# CdSe in VASP: an affordable pressure for relaxing the cell

## What is needed

The system is wurtzite CdSe, the ambient phase, with four atoms in a hexagonal cell. CdSe serves as the emitter in quantum-dot colour converters for displays and is alloyed into the absorber of CdTe solar cells. Each point is one non-collinear PBE run with spin-orbit coupling on the fixed cell, and gives the pressure and the free energy per atom.

The pressure is wanted within 0.1 GPa of its converged value at the least cost, because it drives the cell relaxation that precedes band calculations. With a bulk modulus of roughly 50 GPa, that error shifts the relaxed volume by about 0.2 %, which is tight enough for this purpose. PBE makes the gap of CdSe much too small, so the later bands need a correction that no relaxation supplies.

## Plan

For Cd and Se, common practice suggests a cutoff about 30 % above the larger default of the potentials, here near 350 eV, and a 6×6×4 mesh. CdSe has a gap, so the mesh should converge quickly and narrow Gaussian smearing should do no harm.

The cutoff is the likelier limit. A plane-wave basis held fixed in number leaves a Pulay term in the stress, which usually makes the pressure too low and fades slowly. Cutoff and mesh should act almost independently, though their errors can offset each other in a single number. The practical setting is therefore compared with a tighter one first, the limiting setting is then followed by itself, and savings are sought only after that. The combination finally chosen is run as a whole.

## 1. Usual practice against tighter settings

The practical starting point, 350 eV with 6×6×4, is run beside 600 eV on the same mesh, and 600 eV is repeated with 8×8×4. The first pair isolates the cutoff, the second the mesh. Tight SCF convergence and accurate grids are kept so that neither blurs the comparison. Most of any difference should come from the cutoff.

Other settings: EDIFF 1e-07 eV; PREC Accurate; LASPH .TRUE.; LREAL .FALSE.; SIGMA 0.02 eV.

| ENCUT | k mesh | plane waves | irreducible k points | pressure (GPa) | free energy per atom (eV) | CPU time | host |
| --- | --- | --- | --- | --- | --- | --- | --- |
| 350 eV | 6×6×4 | 3426 | 28 | 2.95 | −2.7474 | 2.8 min | B |
| 600 eV | 6×6×4 | 7582 | 28 | 3.28 | −2.7495 | 6.8 min | A |
| 600 eV | 8×8×4 | 7582 | 40 | 3.28 | −2.7506 | 9 min | B |

Held in all points: smearing (ISMEAR) Gaussian (0); NELM 100; ALGO Normal.

Program: VASP 6.6.1. Hardware: 1 MPI rank on hosts of several kinds (A: Intel Xeon 6975P-C (Granite Rapids); B: Intel Xeon Platinum 8375C at 2.90GHz (Ice Lake); C: Intel Xeon Platinum 8559C (Emerald Rapids)), shared host, where equal work scatters by about 50 % in time. Launched as `mpirun -np 1 vasp_ncl > vasp.out`.

In the order of the rows, peak memory: 0.4, 0.68, 0.77 GiB; gap on the mesh: 0.58, 0.59, 0.59 eV. In all rows, bands: 52; iterations: 15.

The usual cutoff fails: at 350 eV the pressure is 0.33 GPa below the 600 eV value on the same mesh, over three times the tolerance. The sign fits a Pulay term. The denser mesh moves the pressure by only 0.01 GPa, so 6×6×4 is more than adequate at 600 eV and a coarser mesh looks worth trying.

The pressure near 3.3 GPa also matters for the use. With a bulk modulus of roughly 50 GPa, PBE will expand this cell by some 6 % in volume, so the relaxation is a real change of geometry. The bands should be computed on the relaxed cell, and a final run restarted there will rebuild the plane-wave basis for the new volume.

## 2. Where the cutoff levels off

Cutoffs of 400 and 500 eV on 6×6×4 fill the gap between the failing and the tight setting. A run at 750 eV with 8×8×4 pairs with the 600 eV run on that mesh and shows whether 600 eV is itself converged. The mesh stays at values already shown to agree, so any change belongs to the cutoff.

Fixed here: EDIFF 1e-07 eV; PREC Accurate; LASPH .TRUE.; LREAL .FALSE.; SIGMA 0.02 eV.

| ENCUT | k mesh | plane waves | irreducible k points | pressure (GPa) | free energy per atom (eV) | CPU time | host |
| --- | --- | --- | --- | --- | --- | --- | --- |
| 400 eV | 6×6×4 | 4118 | 28 | 2.94 | −2.7482 | 3.2 min | B |
| 500 eV | 6×6×4 | 5736 | 28 | 3.32 | −2.7496 | 3.1 min | C |
| 750 eV | 8×8×4 | 10576 | 40 | 3.32 | −2.7507 | 12 min | A |

In the order of the rows, peak memory: 0.42, 0.56, 1 GiB. In all rows, iterations: 15.

The cutoff has to go up to 500 eV. At 400 eV the pressure is still almost 0.4 GPa below the 500 eV value, and the step from 350 to 400 eV gained nothing: two neighbouring cutoffs agreed within 0.01 GPa while both were wrong. Agreement between close cutoffs is therefore weak evidence of convergence.

From 500 eV upwards the pressure only wavers by about 0.04 GPa, well inside the tolerance, and 750 eV confirms the level. The energy gives little warning of all this, since it changes by just 0.0014 eV per atom between 400 and 500 eV. Compared with 600 eV, the 500 eV basis has about a quarter fewer plane waves at the same iteration count, so it is the cheaper choice.

## 3. Thinning the k mesh

With the cutoff held at 500 eV, the meshes 5×5×3, 4×4×3 and 4×4×2 are compared with 6×6×4. The gap and the tiny change towards 8×8×4 suggest room to spare, and fewer k points cut the work almost in proportion. The coarsest mesh, with only two divisions along the long axis, is the likeliest to fail.

Fixed here: ENCUT 500 eV; EDIFF 1e-07 eV; PREC Accurate; LASPH .TRUE.; LREAL .FALSE.; SIGMA 0.02 eV.

| k mesh | plane waves | irreducible k points | pressure (GPa) | free energy per atom (eV) | CPU time | host |
| --- | --- | --- | --- | --- | --- | --- |
| 5×5×3 | 5738 | 15 | 3.35 | −2.7465 | 95 s | A |
| 4×4×3 | 5764 | 12 | 3.43 | −2.7374 | 2.5 min | B |
| 4×4×2 | 5732 | 8 | 3.39 | −2.7368 | 84 s | A |

In all rows, iterations: 15.

A 5×5×3 mesh is enough: its pressure lies 0.02 GPa from the 6×6×4 value, with 15 irreducible k points in place of 28.

The next two meshes come out in the wrong order. 4×4×3 misses by 0.11 GPa, while the coarser 4×4×2, thought likeliest to fail, is off by only 0.06 GPa. Thinning the mesh along the long axis lowers the pressure and so offsets part of the error from the coarse in-plane sampling. That pass looks accidental, and in energy 4×4×2 is no better than 4×4×3. It is not adopted, although it has only 8 k points. The working choice is now 500 eV with 5×5×3.

## 4. Savings outside basis and mesh

Looser SCF thresholds, PREC Normal and real-space projectors are each changed alone from the first run, at 350 eV with 6×6×4. The pressure there is wrong in itself, so only shifts against that run count. A threshold of 1e-05 eV should save iterations harmlessly; 1e-03 eV may leave noise in the stress. Real-space projection is the riskier economy in so small a cell.

Fixed here: ENCUT 350 eV; k mesh 6×6×4; LASPH .TRUE.; SIGMA 0.02 eV.

| EDIFF | PREC | LREAL | pressure (GPa) | free energy per atom (eV) | iterations | CPU time | host |
| --- | --- | --- | --- | --- | --- | --- | --- |
| 1e-05 eV | Accurate | .FALSE. | 2.90 | −2.7474 | 12 | 2.4 min | A |
| 1e-04 eV | Accurate | .FALSE. | 2.90 | −2.7474 | 12 | 2.7 min | B |
| 1e-03 eV | Accurate | .FALSE. | 2.15 | −2.7473 | 9 | 82 s | A |
| 1e-07 eV | Normal | .FALSE. | 2.95 | −2.7474 | 15 | 89 s | B |
| 1e-07 eV | Accurate | Auto | 2.95 | −2.7479 | 15 | 5 min | A |

In the order of the rows, peak memory: 0.4, 0.4, 0.39, 0.27, 0.39 GiB.

The adopted setting is 500 eV with 5×5×3, a threshold of 1e-07 eV, PREC Accurate and reciprocal-space projectors. This exact combination was run, and its pressure of 3.35 GPa lies 0.03 GPa from that of the tightest run, at 750 eV with 8×8×4.

PREC Normal is the most promising further saving. At 350 eV it leaves the pressure unchanged and cuts memory from 0.4 to 0.27 GiB, but its effect at 500 eV is unverified, so it stays out of the adopted setting.

Loosening the SCF threshold pays less. Both 1e-05 and 1e-04 eV stop after 12 iterations instead of 15, with the same result, and shift the pressure by 0.04 GPa, a noticeable part of the tolerance for a small gain. At 1e-03 eV the error is 0.80 GPa although the energy barely moves: the stress needs a better-converged density than the energy does. Real-space projectors leave the pressure alone but show no saving in time.

## Estimate of the limit

The best estimate of the converged pressure is **3.31 ± 0.04 GPa**.

It starts from the tightest run, 3.32 GPa at 750 eV with 8×8×4. Above 500 eV the pressure swings with the cutoff instead of settling smoothly, so no extrapolation is made there, and the last step of 0.04 GPa serves as the error.

The mesh steps shrink from −0.02 GPa (5×5×3 to 6×6×4) to −0.01 GPa (6×6×4 to 8×8×4). With a ratio of about one half, uncertain because the steps are rounded, roughly −0.01 GPa is still to come:

$3.32 - 0.01 = 3.31$ GPa, with an error of $\sqrt{0.04^2 + 0.01^2} \approx 0.04$ GPa.

The adopted setting, at 3.35 GPa, lies 0.04 GPa above this estimate.

## How the choice holds up

Withheld until this point were a reference run, and the rest of a grid of 40 points, of which 14 were used above.

|  | ENCUT | k mesh | EDIFF | plane waves | irreducible k points | pressure (GPa) | free energy per atom (eV) | iterations | CPU time | host |
| --- | --- | --- | --- | --- | --- | --- | --- | --- | --- | --- |
| reference run | 750 eV | 9×9×5 | 1e-08 eV | 10564 | 60 | 3.32 | −2.7509 | 19 | 24 min | B |
| adopted | 500 eV | 5×5×3 | 1e-07 eV | 5738 | 15 | 3.35, +0.03 | −2.7465, +0.0043 | 15 | 95 s | A |

Alike in these rows: PREC Accurate; LASPH .TRUE.; LREAL .FALSE.; SIGMA 0.02 eV.

After each value stands its deviation from the reference run. The adopted point differs from it by less than the tolerance. 16 of the 40 points lie within the tolerance. The grid point whose settings come closest to the reference's (it has k mesh 8×8×4, EDIFF 1e-07 eV) differs from it by ±0.00 GPa. How fast the result still moves near the reference (in brackets, settings that differ from the reference): ENCUT from 600 eV to 750 eV (at k mesh 8×8×4, EDIFF 1e-07 eV): +0.04 GPa. All points used took 56 min of CPU time.

## Outcome

The adopted setting passes, 0.03 GPa above the reference, and the estimate of 3.31 ± 0.04 GPa covers the reference value of 3.32 GPa. The reference shares its 750 eV cutoff with the run behind the estimate, so this agreement doesn't test the cutoff error. The mesh correction of −0.01 GPa proved needless.

The cutoff limited the accuracy. The Pulay term suggested early on has the right sign and remains the likely cause, but these runs don't prove it. The printed energies can't gauge its size, because the program adds to them an estimate of the atoms' missing kinetic energy, which hides part of the fall with cutoff that sets the term.

The cutoff error doesn't shrink steadily, and a Pulay term need not, since it follows the local slope of the uncorrected energy with the cutoff. At 300 eV all five meshes pass, and 5×5×3 matches the reference to ±0.00 GPa because a cutoff error of −0.03 GPa cancels an equal mesh error. Yet with 5×5×3, 400 eV is 0.36 GPa too low and 250 eV about 4.8 GPa. The cheap pass at 300 eV is thus accidental and no missed saving. The 0.04 GPa step from 600 to 750 eV likewise looks like a small waver, as 500 eV already agrees with the reference on dense meshes.

Cutoff and mesh errors simply add: going from 6×6×4 to 4×4×3 raises the pressure by about 0.1 GPa at every cutoff from 350 to 600 eV. The 4×4×2 mesh stays within tolerance at 500 eV, but probably because errors along different axes partly offset each other, a poor basis for relaxing a cell whose shape may change.

PREC Normal is the saving most worth testing at 500 eV.
